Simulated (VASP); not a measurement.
**A VASP study of Sn (optB86b-vdW): structure first, properties next**

Aim: relax Sn with optB86b-vdW, compute its properties on that cell and hold them against experiment. The steps: full relaxation (optB86b-vdW), second relaxation, single point with fields (optB86b-vdW), band structure (optB86b-vdW), total and projected DOS (optB86b-vdW), core-level energies (optB86b-vdW), independent-particle dielectric function (optB86b-vdW) and zone-centre phonons (optB86b-vdW). The start is a cell from a database of measured crystal structures.

Program: VASP 6.6.1. Level of theory: optB86b-vdW; plane waves and PAW (Sn_d). Results are calculated unless marked as measured.

**Measured values to reproduce.**

“Unusual Valence State in the Antiperovskites Sr3SnO and Sr3PbO Revealed by X-ray Photoelectron Spectroscopy” (2019, arxiv:1909.12270) quotes from earlier work for Sn, diamond structure (literature experimental value): lattice constant a (cubic lattice constant) 6.489 Å [Cited experimental value used as DFT input; measurement temperature not given].

The database entry behind the starting cell differs from later determinations by our own check (about 0.3 % short, nanocrystals), so it need not match the best structure at ambient conditions.

## 1. The starting structure

Before any relaxation, the start is as follows. Symmetry: Fd-3m, No. 227, cubic system. The conventional cell has a = 6.467 Å, b = 6.467 Å, c = 6.467 Å, α = 90.00°, β = 90.00°, γ = 90.00°. Nearest to Sn lie 4 Sn at 2.80 Å.

## 2. Full relaxation (optB86b-vdW)

The start need not lie at this functional's minimum. ISIF = 3 frees volume, shape and positions, and EDIFFG sets the threshold on forces and stress at which the search stops. optB86b-vdW pairs nonlocal correlation with a less repulsive exchange of B86b form. LUSE_VDW switches on a nonlocal correlation term for dispersion.

File INCAR:

```
SYSTEM = Sn
PREC = Accurate
ENCUT = 400
EDIFF = 1E-06
NELM = 100
ISMEAR = 1
SIGMA = 0.2
LREAL = .FALSE.
ALGO = Normal
GGA = MK
AGGAC = 0
LUSE_VDW = .TRUE.
PARAM1 = 0.1234
PARAM2 = 1
LASPH = .TRUE.
NBANDS = 20
LORBIT = 11
LWAVE = .FALSE.
LCHARG = .FALSE.
KPAR = 2
IBRION = 2
NSW = 60
ISIF = 3
EDIFFG = -0.01
```

File POSCAR:

```
Sn
1.0
    0.0000000000      3.2333428000      3.2333428000
    3.2333428000      0.0000000000      3.2333428000
    3.2333428000      3.2333428000      0.0000000000
Sn
2
Direct
    0.0000000000      0.0000000000      0.0000000000
    0.2500000000      0.2500000000      0.2500000000
```

File KPOINTS:

```
Automatic mesh
0
Gamma
5 5 5
0 0 0
```

PAW data sets: Sn_d (PBE family, release 64).

The run is started by

```
$ mpirun -np 2 vasp_std
```

Log:

```text
[banner, memory and clock lines left out]
running    2 mpi-ranks, on    1 nodes
 distrk:  each k-point on    1 cores,    2 groups
 distr:  one band on    1 cores,    1 groups

 POSCAR found type information on POSCAR Sn
 POSCAR found :  1 types and       2 ions
|                                                                             |
|               ----> ADVICE to this user running VASP <----                  |
|                                                                             |
|     You have switched on vdW-DFT.                                           |
|     This routine was written and supplied by Jiri Klimes. We recommend      |
|     that you carefully read and cite the following publications:            |
|       J. Klimes, D.R. Bowler, A. Michelides                                 |
|          J. Phys.: Cond Matt. 22 022201 (2010)                              |
|       J. Klimes, D.R. Bowler, A. Michelides                                 |
|          Phys. Rev. B. 83, 195131 (2011)                                    |
|     and references therein.                                                 |
|                                                                             |

|                                                                             |
|               ----> ADVICE to this user running VASP <----                  |
|                                                                             |
|     You enforced a specific xc type in the INCAR file but a different       |
|     [... a line on the potential file left out ...]
|     I HOPE YOU KNOW WHAT YOU ARE DOING!                                     |
|                                                                             |

 LDA part: xc-table for (Slater+PW92), standard interpolation
 POSCAR, INCAR and KPOINTS ok, starting setup
 FFT: planning ... GRIDC
 FFT: planning ... GRID_SOFT
 FFT: planning ... GRID
 WAVECAR not read
 entering main loop
       N       E                     dE             d eps       ncg     rms          rms(c)
DAV:   1     0.207152266397E+03    0.20715E+03   -0.12978E+04   404   0.173E+03
DAV:   2     0.197016791645E+02   -0.18745E+03   -0.18430E+03   400   0.400E+02
DAV:   3    -0.664528554975E+00   -0.20366E+02   -0.20273E+02   464   0.134E+02
DAV:   4    -0.129800837217E+01   -0.63348E+00   -0.63299E+00   448   0.263E+01
DAV:   5    -0.132294558258E+01   -0.24937E-01   -0.24937E-01   564   0.483E+00    0.318E+00
DAV:   6    -0.126574224336E+01    0.57203E-01   -0.33373E-02   504   0.223E+00    0.184E+00
DAV:   7    -0.123786136993E+01    0.27881E-01   -0.55844E-02   424   0.235E+00    0.167E-01
DAV:   8    -0.123956442199E+01   -0.17031E-02   -0.56365E-03   440   0.823E-01    0.562E-02
DAV:   9    -0.123991848943E+01   -0.35407E-03   -0.41395E-04   448   0.131E-01    0.123E-02
DAV:  10    -0.123992507212E+01   -0.65827E-05   -0.23969E-05   484   0.491E-02    0.480E-03
DAV:  11    -0.123992869509E+01   -0.36230E-05   -0.71550E-06   332   0.136E-02    0.106E-03
DAV:  12    -0.123992877876E+01   -0.83675E-07   -0.20364E-07   316   0.376E-03
   1 F= -.12399288E+01 E0= -.12392660E+01  d E =-.123993E+01
 curvature:   0.00 expect dE= 0.000E+00 dE for cont linesearch  0.000E+00
 trial: gam= 0.00000 g(F)=  0.220E-46 g(S)=  0.952E-01 ort = 0.000E+00 (trialstep = 0.100E+01)
 search vector abs. value=  0.952E-01
 bond charge predicted
       N       E                     dE             d eps       ncg     rms          rms(c)
DAV:   1    -0.326593590229E+01   -0.20260E+01   -0.46490E+01   468   0.120E+02    0.741E+00
DAV:   2    -0.168395040141E+01    0.15820E+01   -0.25796E+00   496   0.257E+01    0.342E+00
DAV:   3    -0.128738951885E+01    0.39656E+00   -0.12647E+00   528   0.168E+01    0.447E-01
DAV:   4    -0.126962978249E+01    0.17760E-01   -0.65539E-02   512   0.318E+00    0.169E-01
DAV:   5    -0.126713005531E+01    0.24997E-02   -0.31536E-03   528   0.746E-01    0.615E-02
DAV:   6    -0.126694098905E+01    0.18907E-03   -0.51221E-04   440   0.252E-01    0.185E-02
DAV:   7    -0.126693797238E+01    0.30167E-05   -0.17101E-05   500   0.346E-02    0.813E-03
DAV:   8    -0.126694213251E+01   -0.41601E-05   -0.47057E-06   320   0.116E-02    0.407E-03
DAV:   9    -0.126694147078E+01    0.66173E-06   -0.89910E-07   244   0.157E-02
   2 F= -.12669415E+01 E0= -.12674889E+01  d E =-.270127E-01
 trial-energy change:   -0.027013  1 .order   -0.029856   -0.095239    0.035527
 step:   0.7010(harm=  0.7283)  dis= 0.00000  next Energy=    -1.272329 (dE=-0.324E-01)
 bond charge predicted
       N       E                     dE             d eps       ncg     rms          rms(c)
DAV:   1    -0.145511355137E+01   -0.18817E+00   -0.37206E+00   468   0.298E+01    0.228E+00
DAV:   2    -0.130698365956E+01    0.14813E+00   -0.25748E-01   488   0.817E+00    0.101E+00
DAV:   3    -0.127409837911E+01    0.32885E-01   -0.94292E-02   536   0.469E+00    0.149E-01
DAV:   4    -0.127242804804E+01    0.16703E-02   -0.37397E-03   436   0.701E-01    0.390E-02
DAV:   5    -0.127231640052E+01    0.11165E-03   -0.19326E-04   520   0.113E-01    0.173E-02
DAV:   6    -0.127230938692E+01    0.70136E-05   -0.24910E-05   400   0.589E-02    0.819E-03
DAV:   7    -0.127230955327E+01   -0.16635E-06   -0.15716E-06   372   0.756E-03
   3 F= -.12723096E+01 E0= -.12727994E+01  d E =-.323808E-01
 curvature:  -0.36 expect dE=-0.282E-06 dE for cont linesearch -0.282E-06
 trial: gam=-0.00286 g(F)=  0.507E-46 g(S)=  0.782E-06 ort = 0.273E-03 (trialstep = 0.940E+00)
 search vector abs. value=  0.106E-09
 reached required accuracy - stopping structural energy minimisation
```

Elapsed: 94 s, on 2 MPI ranks of Intel Xeon Platinum 8488C (Sapphire Rapids), shared host; peak memory 0.67 GiB; 2.8 min of CPU time.

Lines that name or quote the potential files are left out of all logs, and their timing lines are given in words.

OUTCAR, selected parts (step 2):

```text
ion  position               nearest neighbor table
   1  0.000  0.000  0.000-   2 2.80   2 2.80   2 2.80   2 2.80
   2  0.250  0.250  0.250-   1 2.80   1 2.80   1 2.80   1 2.80

  LATTYP: Found a face centered cubic cell.
 ALAT       =     6.4666856000

 Subroutine GETGRP returns: Found 48 space group operations
 (whereof 24 operations were pure point group operations)

The static configuration has the point symmetry T_d .
 The point group associated with its full space group is O_h .

 Found     10 irreducible k-points:

   k-points           NKPTS =     10   k-points in BZ     NKDIM =     10   number of bands    NBANDS=     20

   dimension x,y,z NGX =    30 NGY =   30 NGZ =   30
   dimension x,y,z NGXF=    60 NGYF=   60 NGZF=   60

   ENCUT  =  400.0 eV  29.40 Ry    5.42 a.u.   7.46  7.46  7.46*2*pi/ulx,y,z

   NELECT =      28.0000    total number of electrons

 k-points in reciprocal lattice and weights: Automatic mesh
   0.00000000  0.00000000  0.00000000       0.008
   0.20000000  0.00000000  0.00000000       0.064
   0.40000000  0.00000000  0.00000000       0.064
   0.20000000  0.20000000  0.00000000       0.048
   0.40000000  0.20000000  0.00000000       0.192
  -0.40000000  0.20000000  0.00000000       0.192
  -0.20000000  0.20000000  0.00000000       0.096
   0.40000000  0.40000000  0.00000000       0.048
  -0.40000000  0.40000000  0.00000000       0.096
  -0.40000000  0.40000000  0.20000000       0.192

 average (electrostatic) potential at core
       1-101.8605       2-101.8605

 E-fermi :   4.8986

 k-point     1 :       0.0000    0.0000    0.0000
  band No.  band energies     occupation
    ...
      8     -16.1672      2.00000
      9     -16.1619      2.00000
     10     -16.1619      2.00000
     11      -5.2628      2.00000
     12       4.0002      2.00000
     13       5.1548     -0.07001
     14       5.1548     -0.07001
     15       5.1548     -0.07001
     16       7.1884     -0.00000
     17       7.1884     -0.00000
    ...

 k-point     2 :       0.2000    0.0000    0.0000
  band No.  band energies     occupation
    ...
     10     -16.1340      2.00000
     11      -4.9007      2.00000
     12       1.7014      2.00000
     13       4.6169      2.06291
     14       4.6169      2.06291
     15       5.3899     -0.00281
     16       7.8709     -0.00000
     17       7.8709     -0.00000
     18       8.6794     -0.00000
     19      11.2908      0.00000
    ...

 k-point     3 :       0.4000    0.0000    0.0000
  band No.  band energies     occupation
    ...
     10     -16.1202      2.00000
     11      -3.9969      2.00000
     12      -0.6428      2.00000
     13       4.0869      2.00000
     14       4.0869      2.00000
     15       4.9751      0.40232
     16       8.2510     -0.00000
     17       8.2510     -0.00000
     18      10.7751      0.00000
     19      11.7918      0.00000
    ...

Total vdW correction in eV:      5.2004788

  Total        0.0032883      0.0032883      0.0032883     -0.0000000      0.0000000      0.0000000
  in kB        0.0735652      0.0735652      0.0735652     -0.0000000      0.0000000      0.0000000
  external PRESSURE =       0.0735652 kB  Pullay stress =       0.0000000 kB

  energy-cutoff  :      400.00
  volume of cell :       71.62
      direct lattice vectors                 reciprocal lattice vectors
    -0.000000000  3.296061761  3.296061761    -0.151696187  0.151696187  0.151696187
     3.296061761  0.000000000  3.296061761     0.151696187 -0.151696187  0.151696187
     3.296061761  3.296061761  0.000000000     0.151696187  0.151696187 -0.151696187

 POSITION                                       TOTAL-FORCE (eV/Angst)
 -----------------------------------------------------------------------------------
      0.00000      0.00000      0.00000        -0.000000     -0.000000     -0.000000
      1.64803      1.64803      1.64803         0.000000      0.000000      0.000000
 -----------------------------------------------------------------------------------
    total drift:                                0.000000      0.000000      0.000000

  FREE ENERGIE OF THE ION-ELECTRON SYSTEM (eV)
  ---------------------------------------------------
  free  energy   TOTEN  =        -1.2723095533 eV

  energy  without entropy=       -1.2737790600  energy(sigma->0) =       -1.27279939

Total vdW correction in eV:      5.2004451

 reached required accuracy - stopping structural energy minimisation

 total charge
# of ion       s       p       d       tot
------------------------------------------
    1        1.165   1.175   9.964  12.304
    2        1.165   1.175   9.964  12.304
--------------------------------------------------
tot          2.330   2.351  19.927  24.608

[... 3 further parts left out ...]
```

The k-mesh is coarse for a metal. The PAW data sets were made with PBE, which is usual practice but a small mismatch for other functionals. The run keeps the 48 symmetry operations of its start, so it cannot find a distortion of lower symmetry.

Relaxation path:

```tsv
step	energy less that of the first step (eV)	largest force (eV/Å)	pressure (GPa)	volume (Å³)
1	0.0000	0.0000	2.72	67.61
2	-0.0270	0.0000	-0.93	73.38
3	-0.0324	0.0000	0.01	71.62
```

```tsv
conventional cell, symmetrised	before	after	change
a (Å)	6.467	6.592	+1.9 %
b (Å)	6.467	6.592	+1.9 %
c (Å)	6.467	6.592	+1.9 %
volume (Å³/atom)	33.80	35.81	+5.9 %
```

The relaxed structure:

```xyz
2
Lattice="0.0000 3.2961 3.2961 3.2961 0.0000 3.2961 3.2961 3.2961 0.0000" Properties=species:S:1:pos:R:3 pbc="T T T"
Sn    0.0000    0.0000    0.0000
Sn    1.6480    1.6480    1.6480
```

Numbers from this step:

| Property | Result |
| --- | --- |
| electrons | 28 |
| bands | 20 |
| irreducible k-points | 10 |
| symmetry operations | 48 |
| free energy (TOTEN) | -1.272 eV |
| energy at zero smearing | -1.273 eV |
| Fermi energy | 4.899 eV |
| pressure | 0.007357 GPa |
| metallic | yes |
| SCF cycles over all ionic steps | 28 |

It ends with forces that vanish by symmetry and a pressure of 0.01 GPa. The volume lies +5.9 % from that of the database's start.

## 3. Second relaxation

A relaxation keeps the plane waves of the cell it began with, so it is repeated from the new cell, on a basis made for it.

INCAR is that of step 2.

File POSCAR:

```
Sn
1.0
    0.0000000000      3.2960617611      3.2960617611
    3.2960617611      0.0000000000      3.2960617611
    3.2960617611      3.2960617611      0.0000000000
Sn
2
Direct
    0.0000000000      0.0000000000      0.0000000000
    0.2500000000      0.2500000000      0.2500000000
```

KPOINTS is that of step 2.

The run is started by

```
$ mpirun -np 2 vasp_std
```

Log:

```text
[banner, memory and clock lines left out]
running    2 mpi-ranks, on    1 nodes
 distrk:  each k-point on    1 cores,    2 groups
 distr:  one band on    1 cores,    1 groups

 POSCAR found type information on POSCAR Sn
 POSCAR found :  1 types and       2 ions
 [... a notice as in an earlier step ...]

 [... a notice as in an earlier step ...]

 LDA part: xc-table for (Slater+PW92), standard interpolation
 POSCAR, INCAR and KPOINTS ok, starting setup
 FFT: planning ... GRIDC
 FFT: planning ... GRID_SOFT
 FFT: planning ... GRID
 WAVECAR not read
 entering main loop
       N       E                     dE             d eps       ncg     rms          rms(c)
DAV:   1     0.213403221916E+03    0.21340E+03   -0.12686E+04   404   0.170E+03
DAV:   2     0.201533309123E+02   -0.19325E+03   -0.19056E+03   404   0.405E+02
DAV:   3    -0.620266850482E+00   -0.20774E+02   -0.20659E+02   468   0.135E+02
DAV:   4    -0.131319024723E+01   -0.69292E+00   -0.69262E+00   444   0.277E+01
DAV:   5    -0.134151330263E+01   -0.28323E-01   -0.28323E-01   568   0.508E+00    0.291E+00
DAV:   6    -0.129533217864E+01    0.46181E-01   -0.32255E-02   520   0.221E+00    0.169E+00
DAV:   7    -0.127229149220E+01    0.23041E-01   -0.50019E-02   412   0.227E+00    0.167E-01
DAV:   8    -0.127388842499E+01   -0.15969E-02   -0.54615E-03   436   0.834E-01    0.545E-02
DAV:   9    -0.127424992598E+01   -0.36150E-03   -0.42063E-04   448   0.135E-01    0.125E-02
DAV:  10    -0.127425957785E+01   -0.96519E-05   -0.26160E-05   476   0.503E-02    0.494E-03
DAV:  11    -0.127426362244E+01   -0.40446E-05   -0.69406E-06   328   0.140E-02    0.968E-04
DAV:  12    -0.127426363390E+01   -0.11456E-07   -0.19222E-07   304   0.381E-03
   1 F= -.12742636E+01 E0= -.12747540E+01  d E =-.127426E+01
 curvature:   0.00 expect dE= 0.000E+00 dE for cont linesearch  0.000E+00
 trial: gam= 0.00000 g(F)=  0.478E-47 g(S)=  0.399E-04 ort = 0.000E+00 (trialstep = 0.100E+01)
 search vector abs. value=  0.399E-04
 bond charge predicted
       N       E                     dE             d eps       ncg     rms          rms(c)
DAV:   1    -0.127516241059E+01   -0.89879E-03   -0.18631E-02   472   0.218E+00    0.158E-01
DAV:   2    -0.127445467683E+01    0.70773E-03   -0.12034E-03   500   0.559E-01    0.707E-02
DAV:   3    -0.127428918800E+01    0.16549E-03   -0.48358E-04   540   0.336E-01    0.999E-03
DAV:   4    -0.127427751587E+01    0.11672E-04   -0.20488E-05   460   0.541E-02    0.291E-03
DAV:   5    -0.127427596121E+01    0.15547E-05   -0.75274E-07   240   0.102E-02    0.119E-03
DAV:   6    -0.127427552141E+01    0.43980E-06   -0.38340E-07   212   0.842E-03
   2 F= -.12742755E+01 E0= -.12747943E+01  d E =-.118875E-04
 trial-energy change:   -0.000012  1 .order   -0.000016   -0.000040    0.000008
 step:   0.7330(harm=  0.8320)  dis= 0.00000  next Energy=    -1.274277 (dE=-0.130E-04)
 reached required accuracy - stopping structural energy minimisation
```

It took 56 s on 2 MPI ranks; peak memory 0.67 GiB.

From OUTCAR (step 3):

```text
  LATTYP: Found a face centered cubic cell.
 ALAT       =     6.5921235222

 Found     10 irreducible k-points:

   ENCUT  =  400.0 eV  29.40 Ry    5.42 a.u.   7.60  7.60  7.60*2*pi/ulx,y,z

   NELECT =      28.0000    total number of electrons

 E-fermi :   4.8778

 k-point     1 :       0.0000    0.0000    0.0000
  band No.  band energies     occupation
    ...
      8     -16.1836      2.00000
      9     -16.1784      2.00000
     10     -16.1784      2.00000
     11      -5.2691      2.00000
     12       3.9719      2.00000
     13       5.1379     -0.06933
     14       5.1379     -0.06933
     15       5.1379     -0.06933
     16       7.1710     -0.00000
     17       7.1710     -0.00000
    ...

 k-point     2 :       0.2000    0.0000    0.0000
  band No.  band energies     occupation
    ...
     10     -16.1507      2.00000
     11      -4.9076      2.00000
     12       1.6834      2.00000
     13       4.6012      2.06476
     14       4.6012      2.06476
     15       5.3693     -0.00280
     16       7.8523     -0.00000
     17       7.8523     -0.00000
     18       8.6567     -0.00000
     19      11.2709      0.00000
    ...

Total vdW correction in eV:      5.2026305

  Total       -0.0047438     -0.0047438     -0.0047438     -0.0000000      0.0000000      0.0000000
  in kB       -0.1059452     -0.1059452     -0.1059452     -0.0000000      0.0000000      0.0000000
  external PRESSURE =      -0.1059452 kB  Pullay stress =       0.0000000 kB

  energy-cutoff  :      400.00
  volume of cell :       71.74
      direct lattice vectors                 reciprocal lattice vectors
     0.000000000  3.297929345  3.297929345    -0.151610283  0.151610283  0.151610283
     3.297929345  0.000000000  3.297929345     0.151610283 -0.151610283  0.151610283
     3.297929345  3.297929345 -0.000000000     0.151610283  0.151610283 -0.151610283

 POSITION                                       TOTAL-FORCE (eV/Angst)
 -----------------------------------------------------------------------------------
      3.29793      3.29793      6.59586         0.000000      0.000000      0.000000
      1.64896      1.64896      1.64896        -0.000000     -0.000000     -0.000000
 -----------------------------------------------------------------------------------
    total drift:                                0.000000     -0.000000      0.000000

  FREE ENERGIE OF THE ION-ELECTRON SYSTEM (eV)
  ---------------------------------------------------
  free  energy   TOTEN  =        -1.2742755214 eV

  energy  without entropy=       -1.2758319450  energy(sigma->0) =       -1.27479433

Total vdW correction in eV:      5.2026223

 total charge
# of ion       s       p       d       tot
------------------------------------------
    1        1.165   1.174   9.963  12.303
    2        1.165   1.174   9.963  12.303
--------------------------------------------------
tot          2.331   2.348  19.927  24.605

[... 6 parts as in an earlier step ...]

[... 6 further parts left out ...]
```

CONTCAR:

```
Sn
   1.00000000000000
     0.0000000000000000    3.2979293445840336    3.2979293445840336
     3.2979293445840336    0.0000000000000000    3.2979293445840336
     3.2979293445840336    3.2979293445840336   -0.0000000000000000
  Sn
     2
Direct
     1.0000000000000000    1.0000000000000000    0.0000000000000000
     0.2500000000000000    0.2500000000000000    0.2500000000000000
```

Little changed from the start: no atom moved by 0.005 Å and no cell edge by 0.1 %.

Numbers from this step:

```yaml
free_energy_toten: -1.274 eV
energy_at_zero_smearing: -1.275 eV
fermi_energy: 4.878 eV
pressure: -0.01059 GPa
scf_cycles_over_all_ionic_steps: 18
```

It ends with forces that vanish by symmetry and a pressure of -0.01 GPa.

(Continued in part 2 of 4.)

[Lines on the potential files, build, host, timing and source positions are cut from VASP's logs without a mark.]

[Logs are printed without paths, hosts, clocks, repeated set-up lines and the standing remarks that a program may print on its own settings, such as how far it seeks lower states.]

[Hosts, paths, dates, database ids (printed as entryN), source tags and the programs' standing remarks are cut or masked in the printed files.]

[A measured line is paired with the nearest computed mode of its activity, which favours agreement.]

[In band tables of VASP the shares of atoms and orbitals are scaled to a sum of 1 inside the atoms' spheres.]
